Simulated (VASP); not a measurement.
# HfPbO3 (Pm-3m) in VASP: single point with PBEsol

Aim: the single point of HfPbO3 with PBEsol.

Program: VASP 6.6.1. These are calculated values, not measurements. Logs are shortened: lines on timing, memory, paths and dates and some standing lists are left out, and cuts for length are marked.

## Step 1: The cell of the first run

The structure is cubic, space group Pm-3m (No. 221). Conventional cell: a = 4.119 Å, b = 4.119 Å, c = 4.119 Å, α = 90.00°, β = 90.00°, γ = 90.00°. Within 2.7 Å of Hf (site symmetry m-3m) lie 6 O at 2.06 Å. Within 3.8 Å of Pb (site symmetry m-3m) lie 12 O at 2.91 Å and 8 Hf at 3.57 Å. Within 2.7 Å of O (site symmetry 4/mmm) lie 2 Hf at 2.06 Å.

## Step 2: Single point, PBEsol

Input file INCAR:

```
ALGO = Normal ; EDIFF = 1E-6
ENCUT = 600 ; GGA = PS
GGA_COMPAT = F ; ISIF = 2
ISMEAR = 0 ; LASPH = T
LCHARG = F ; LREAL = F
LWAVE = F ; NBANDS = 29
NELM = 120 ; PREC = Accurate
SIGMA = 0.01
```

Input file KPOINTS:

```
k-points
0
Gamma
  5 5 5
```

Input file POSCAR:

```
HfPbO3
1.0
    4.1189515983      0.0000000000      0.0000000000
    0.0000000000      4.1189515983      0.0000000000
    0.0000000000      0.0000000000      4.1189515983
Hf Pb O
1 1 3
Direct
    0.5000000000      0.5000000000      0.5000000000
    0.0000000000      0.0000000000      0.0000000000
    0.0000000000      0.5000000000      0.5000000000
    0.5000000000      0.0000000000      0.5000000000
    0.5000000000      0.5000000000      0.0000000000
```

Potentials or basis: VASP PAW PBE potentials, release 64 (Hf_pv, Pb_d, O).

The run is started by

```
$ cat potpaw_PBE.64/Hf_pv/POTCAR potpaw_PBE.64/Pb_d/POTCAR potpaw_PBE.64/O/POTCAR > POTCAR
$ mpirun -np 1 vasp_std > vasp.out
```

OUTCAR:

```text
EDIFF = 1E-6
   ENCUT = 600
   GGA = PS
   ISIF = 2
   ISMEAR = 0
   LASPH = T
   LREAL = F
   NELM = 120
   PREC = Accurate

 ion  position               nearest neighbor table
   1  0.500  0.500  0.500-   3 2.06   4 2.06   5 2.06   5 2.06   4 2.06   3 2.06   2 3.57   2 3.57
                             2 3.57   2 3.57   2 3.57   2 3.57   2 3.57   2 3.57
   2  0.000  0.000  0.000-   3 2.91   4 2.91   5 2.91   3 2.91   4 2.91   3 2.91   5 2.91   3 2.91
                             4 2.91   5 2.91   4 2.91   5 2.91   1 3.57   1 3.57   1 3.57   1 3.57
   3  0.000  0.500  0.500-   1 2.06   1 2.06   2 2.91   2 2.91   2 2.91   2 2.91
   4  0.500  0.000  0.500-   1 2.06   1 2.06   2 2.91   2 2.91   2 2.91   2 2.91
   5  0.500  0.500  0.000-   1 2.06   1 2.06   2 2.91   2 2.91   2 2.91   2 2.91

  LATTYP: Found a simple cubic cell.
 ALAT       =     4.1189515983

  Lattice vectors:

 A1 = (   4.1189515983,   0.0000000000,   0.0000000000)
 A2 = (   0.0000000000,   4.1189515983,   0.0000000000)
 A3 = (   0.0000000000,   0.0000000000,   4.1189515983)

Analysis of symmetry for initial positions (statically):
=====================================================================
 Subroutine PRICEL returns:
 Original cell was already a primitive cell.

 Routine SETGRP: Setting up the symmetry group for a
 simple cubic supercell.

 Subroutine GETGRP returns: Found 48 space group operations
 (whereof 48 operations were pure point group operations)
 out of a pool of 48 trial point group operations.

The static configuration has the point symmetry O_h .

Analysis of symmetry for dynamics (positions and initial velocities):
=====================================================================
 Subroutine PRICEL returns:
 Original cell was already a primitive cell.

 Routine SETGRP: Setting up the symmetry group for a
 simple cubic supercell.

 Subroutine GETGRP returns: Found 48 space group operations
 (whereof 48 operations were pure point group operations)
 out of a pool of 48 trial point group operations.

The dynamic configuration has the point symmetry O_h .

 Subroutine INISYM returns: Found 48 space group operations
 (whereof 48 operations are pure point group operations),
 and found     1 'primitive' translations

----------------------------------------------------------------------------------------

                                     Primitive cell

  volume of cell :      69.8812

  direct lattice vectors                    reciprocal lattice vectors
     4.118951598  0.000000000  0.000000000     0.242780226  0.000000000  0.000000000
     0.000000000  4.118951598  0.000000000     0.000000000  0.242780226  0.000000000
     0.000000000  0.000000000  4.118951598     0.000000000  0.000000000  0.242780226

  length of vectors
     4.118951598  4.118951598  4.118951598     0.242780226  0.242780226  0.242780226

  position of ions in fractional coordinates (direct lattice)
     0.500000000  0.500000000  0.500000000
     0.000000000  0.000000000  0.000000000
     0.000000000  0.500000000  0.500000000
     0.500000000  0.000000000  0.500000000
     0.500000000  0.500000000  0.000000000

  ion indices of the primitive-cell ions
   primitive index   ion index
                 1           1
                 2           2
                 3           3
                 4           4
                 5           5

----------------------------------------------------------------------------------------

 KPOINTS: k-points

Automatic generation of k-mesh.
 Grid dimensions read from file:
 generate k-points for:    5    5    5

 Generating k-lattice:

  Cartesian coordinates                     Fractional coordinates (reciprocal lattice)
     0.048556045  0.000000000  0.000000000     0.200000000  0.000000000  0.000000000
     0.000000000  0.048556045  0.000000000     0.000000000  0.200000000  0.000000000
     0.000000000  0.000000000  0.048556045     0.000000000  0.000000000  0.200000000

  Length of vectors
     0.048556045  0.048556045  0.048556045

  Shift w.r.t. Gamma in fractional coordinates (k-lattice)
     0.000000000  0.000000000  0.000000000

 Subroutine IBZKPT returns following result:
 ===========================================

 Found     10 irreducible k-points:

 Following reciprocal coordinates:
            Coordinates               Weight
  0.000000  0.000000  0.000000      1.000000
  0.200000  0.000000  0.000000      6.000000
  0.400000  0.000000  0.000000      6.000000
  0.200000  0.200000  0.000000     12.000000
  0.400000  0.200000  0.000000     24.000000
  0.400000  0.400000  0.000000     12.000000
  0.200000  0.200000  0.200000      8.000000
  0.400000  0.200000  0.200000     24.000000
  0.400000  0.400000  0.200000     24.000000
  0.400000  0.400000  0.400000      8.000000
   k-points           NKPTS =     10   k-points in BZ     NKDIM =     10   number of bands    NBANDS=     29
   number of dos      NEDOS =    301   number of ions     NIONS =      5
   total plane-waves  NPLWV =  46656
   dimension x,y,z NGX =    36 NGY =   36 NGZ =   36
   dimension x,y,z NGXF=    72 NGYF=   72 NGZF=   72
   ions per type =               1   1   3
   NGX,Y,Z   is equivalent  to a cutoff of  14.53, 14.53, 14.53 a.u.
   NGXF,Y,Z  is equivalent  to a cutoff of  29.06, 29.06, 29.06 a.u.
 SYSTEM =  unknown system
   PREC   = accura    normal or accurate (medium, high low for compatibility)
   ISTART =      0    job   : 0-new  1-cont  2-samecut
   ICHARG =      2    charge: 1-file 2-atom 10-const
   ISPIN  =      1    spin polarized calculation?
   LNONCOLLINEAR =      F non collinear calculations
   LSORBIT =      F    spin-orbit coupling
   LASPH  =      T    aspherical Exc in radial PAW
   ENCUT  =  600.0 eV  44.10 Ry    6.64 a.u.   8.23  8.23  8.23*2*pi/ulx,y,z
   NELM   =    120;   NELMIN=  2; NELMDL= -5     # of ELM steps
   EDIFF  = 0.1E-05   stopping-criterion for ELM
   LREAL  =      F    real-space projection
   EDIFFG = 0.1E-04   stopping-criterion for IOM
   NSW    =      0    number of steps for IOM
   IBRION =     -1    ionic relax: 0-MD 1-quasi-New 2-CG
   NFREE  =      0    steps in history (QN), initial steepest desc. (CG)
   ISIF   =      2    stress and relaxation
   ISYM   =      2    0-nonsym 1-usesym 2-fastsym
   POTIM  = 0.5000    time-step for ionic-motion
   TEBEG  =    0.0;   TEEND  =   0.0 temperature during run
   PSTRESS=    0.0 pullay stress
   NELECT =      42.0000    total number of electrons
   NUPDOWN=      -1.0000    fix difference up-down
   EMIN   =  10.00;   EMAX   =-10.00  energy-range for DOS
   EFERMI =   0.00;   METHOD = LEGACY
   ISMEAR =     0;   SIGMA  =   0.01  broadening in eV -4-tet -1-fermi 0-gaus
   EFERMI_NEDOS =   21; number of points for ismear=-14 and -15
   IALGO  =     38    algorithm
   IMIX   =      4    mixing-type and parameters
     AMIX     =   0.40;   BMIX     =  1.00
     AMIX_MAG =   1.60;   BMIX_MAG =  1.00
  volume/ion in A,a.u.               =      13.98        94.32
  Fermi-wavevector in a.u.,A,eV,Ry     =   1.381565  2.610779 25.969727  1.908721
  Thomas-Fermi vector in A             =   2.506337
   LORBIT       =      0    0 simple, 1 ext, 2 COOP (PROOUT), +10 PAW based schemes
   GGA     = PS    functional components
   LHFCALC =     F    Hartree Fock is set to
   AEXX    =    0.0000 exact exchange contribution
   IVDW    =     0    specifies the selected vdW correction
   LEPSILON=     F    determine dielectric tensor
   LRPA    =     F    only Hartree local field effects (RPA)
 non-spin polarized calculation
 Gauss-broadening in eV      SIGMA  =   0.01
  energy-cutoff  :      600.00
  volume of cell :       69.88
 maximum number of plane-waves:      2340
 NGX is ok and might be reduce to    36
   NGX = 17   NGY = 17   NGZ = 17

 number of electron      41.9999990 magnetization

 Free energy of the ion-electron system (eV)
  ---------------------------------------------------
  ext. energy  EPLUGINS =         0.00000000
  ---------------------------------------------------
  free energy    TOTEN  =       -43.05602283 eV

  energy without entropy =      -43.05602283  energy(sigma->0) =      -43.05602283

 E-fermi :   3.9914     XC(G=0): -11.3602

 val. band max:        3.9385056203   @ k =   0.4000   0.4000   0.4000
 cond. band min:       6.8893142663   @ k =   0.4000   0.0000   0.0000
 fundamental gap:      2.9508086460
 Fermi energy:         3.9913938146

 k-point     1 :       0.0000    0.0000    0.0000
  band No.  band energies     occupation
      1     -24.5131      2.00000
      2     -24.5131      2.00000
      3     -24.5131      2.00000
      4     -13.0345      2.00000
      5     -12.2964      2.00000
      6     -12.2964      2.00000
[... 21 lines left out ...]
     28      12.6082      0.00000
     29      12.6082      0.00000

 k-point     2 :       0.2000    0.0000    0.0000
  band No.  band energies     occupation
      1     -24.5678      2.00000
      2     -24.5115      2.00000
      3     -24.5115      2.00000
      4     -12.8689      2.00000
      5     -12.2413      2.00000
      6     -12.1187      2.00000
[... 21 lines left out ...]
     28      12.7828      0.00000
     29      13.8771      0.00000

 k-point     3 :       0.4000    0.0000    0.0000
  band No.  band energies     occupation
      1     -24.6539      2.00000
      2     -24.5089      2.00000
      3     -24.5089      2.00000
      4     -12.6745      2.00000
      5     -12.1302      2.00000
      6     -11.7853      2.00000
[... 21 lines left out ...]
     28      12.9417      0.00000
     29      14.6665      0.00000

 k-point     4 :       0.2000    0.2000    0.0000
  band No.  band energies     occupation
      1     -24.5667      2.00000
      2     -24.5654      2.00000
      3     -24.5099      2.00000
      4     -12.7074      2.00000
      5     -12.1175      2.00000
      6     -12.0283      2.00000
[... 149 lines left out ...]
     28      14.6224      0.00000
     29      15.7557      0.00000

 k-point     9 :       0.4000    0.4000    0.2000
  band No.  band energies     occupation
      1     -24.6465      2.00000
      2     -24.6461      2.00000
      3     -24.5585      2.00000
      4     -12.2881      2.00000
      5     -11.7538      2.00000
      6     -11.7358      2.00000
[... 21 lines left out ...]
     28      14.6688      0.00000
     29      16.4933      0.00000

 k-point    10 :       0.4000    0.4000    0.4000
  band No.  band energies     occupation
      1     -24.6436      2.00000
      2     -24.6433      2.00000
      3     -24.6433      2.00000
      4     -11.9282      2.00000
      5     -11.8766      2.00000
      6     -11.8766      2.00000
[... 21 lines left out ...]
     28      15.3409      0.00000
     29      15.3409      0.00000

------------------------ aborting loop because EDIFF is reached ----------------------------------------

  FORCE on cell =-STRESS in cart. coord.  units (eV):
  Direction    XX          YY          ZZ          XY          YZ          ZX
  --------------------------------------------------------------------------------------
  -------------------------------------------------------------------------------------
  Total       -0.7245733     -0.7245733     -0.7245733      0.0000000      0.0000000     -0.0000000
  in kB      -16.6124175    -16.6124175    -16.6124175      0.0000000      0.0000000     -0.0000000
  external PRESSURE =     -16.6124175 kB  Pullay stress =       0.0000000 kB

 VOLUME and BASIS-vectors are now :
 -----------------------------------------------------------------------------
  energy-cutoff  :      600.00
  volume of cell :       69.88
      direct lattice vectors                 reciprocal lattice vectors
     4.118951598  0.000000000  0.000000000     0.242780226  0.000000000  0.000000000
     0.000000000  4.118951598  0.000000000     0.000000000  0.242780226  0.000000000
     0.000000000  0.000000000  4.118951598     0.000000000  0.000000000  0.242780226

 POSITION                                       TOTAL-FORCE (eV/Angst)
 -----------------------------------------------------------------------------------
      2.05948      2.05948      2.05948         0.000000      0.000000      0.000000
      0.00000      0.00000      0.00000         0.000000      0.000000      0.000000
      0.00000      2.05948      2.05948         0.000000      0.000000      0.000000
      2.05948      0.00000      2.05948         0.000000      0.000000      0.000000
      2.05948      2.05948      0.00000         0.000000      0.000000      0.000000
 -----------------------------------------------------------------------------------
    total drift:                                0.000000      0.000000      0.000000

  FREE ENERGIE OF THE ION-ELECTRON SYSTEM (eV)
  ---------------------------------------------------
  free  energy   TOTEN  =       -43.0560228328 eV

  energy  without entropy=      -43.0560228328  energy(sigma->0) =      -43.05602283
```

It took 25 s on 1 thread of Intel Xeon 8481C, shared host; peak memory 0.21 GiB.

What came out:

* Free energy: -43.0560 eV
* Pressure: -1.7 GPa
* Band gap on the k mesh: 2.95 eV (least direct gap 3.11 eV)

Caveat: the PAW data sets were made with another functional, which shifts forces and pressure a little; spin-orbit coupling is left out, which moves the levels of the heavy elements; an odd mesh through Γ misses points on the zone boundary, where band edges can lie.
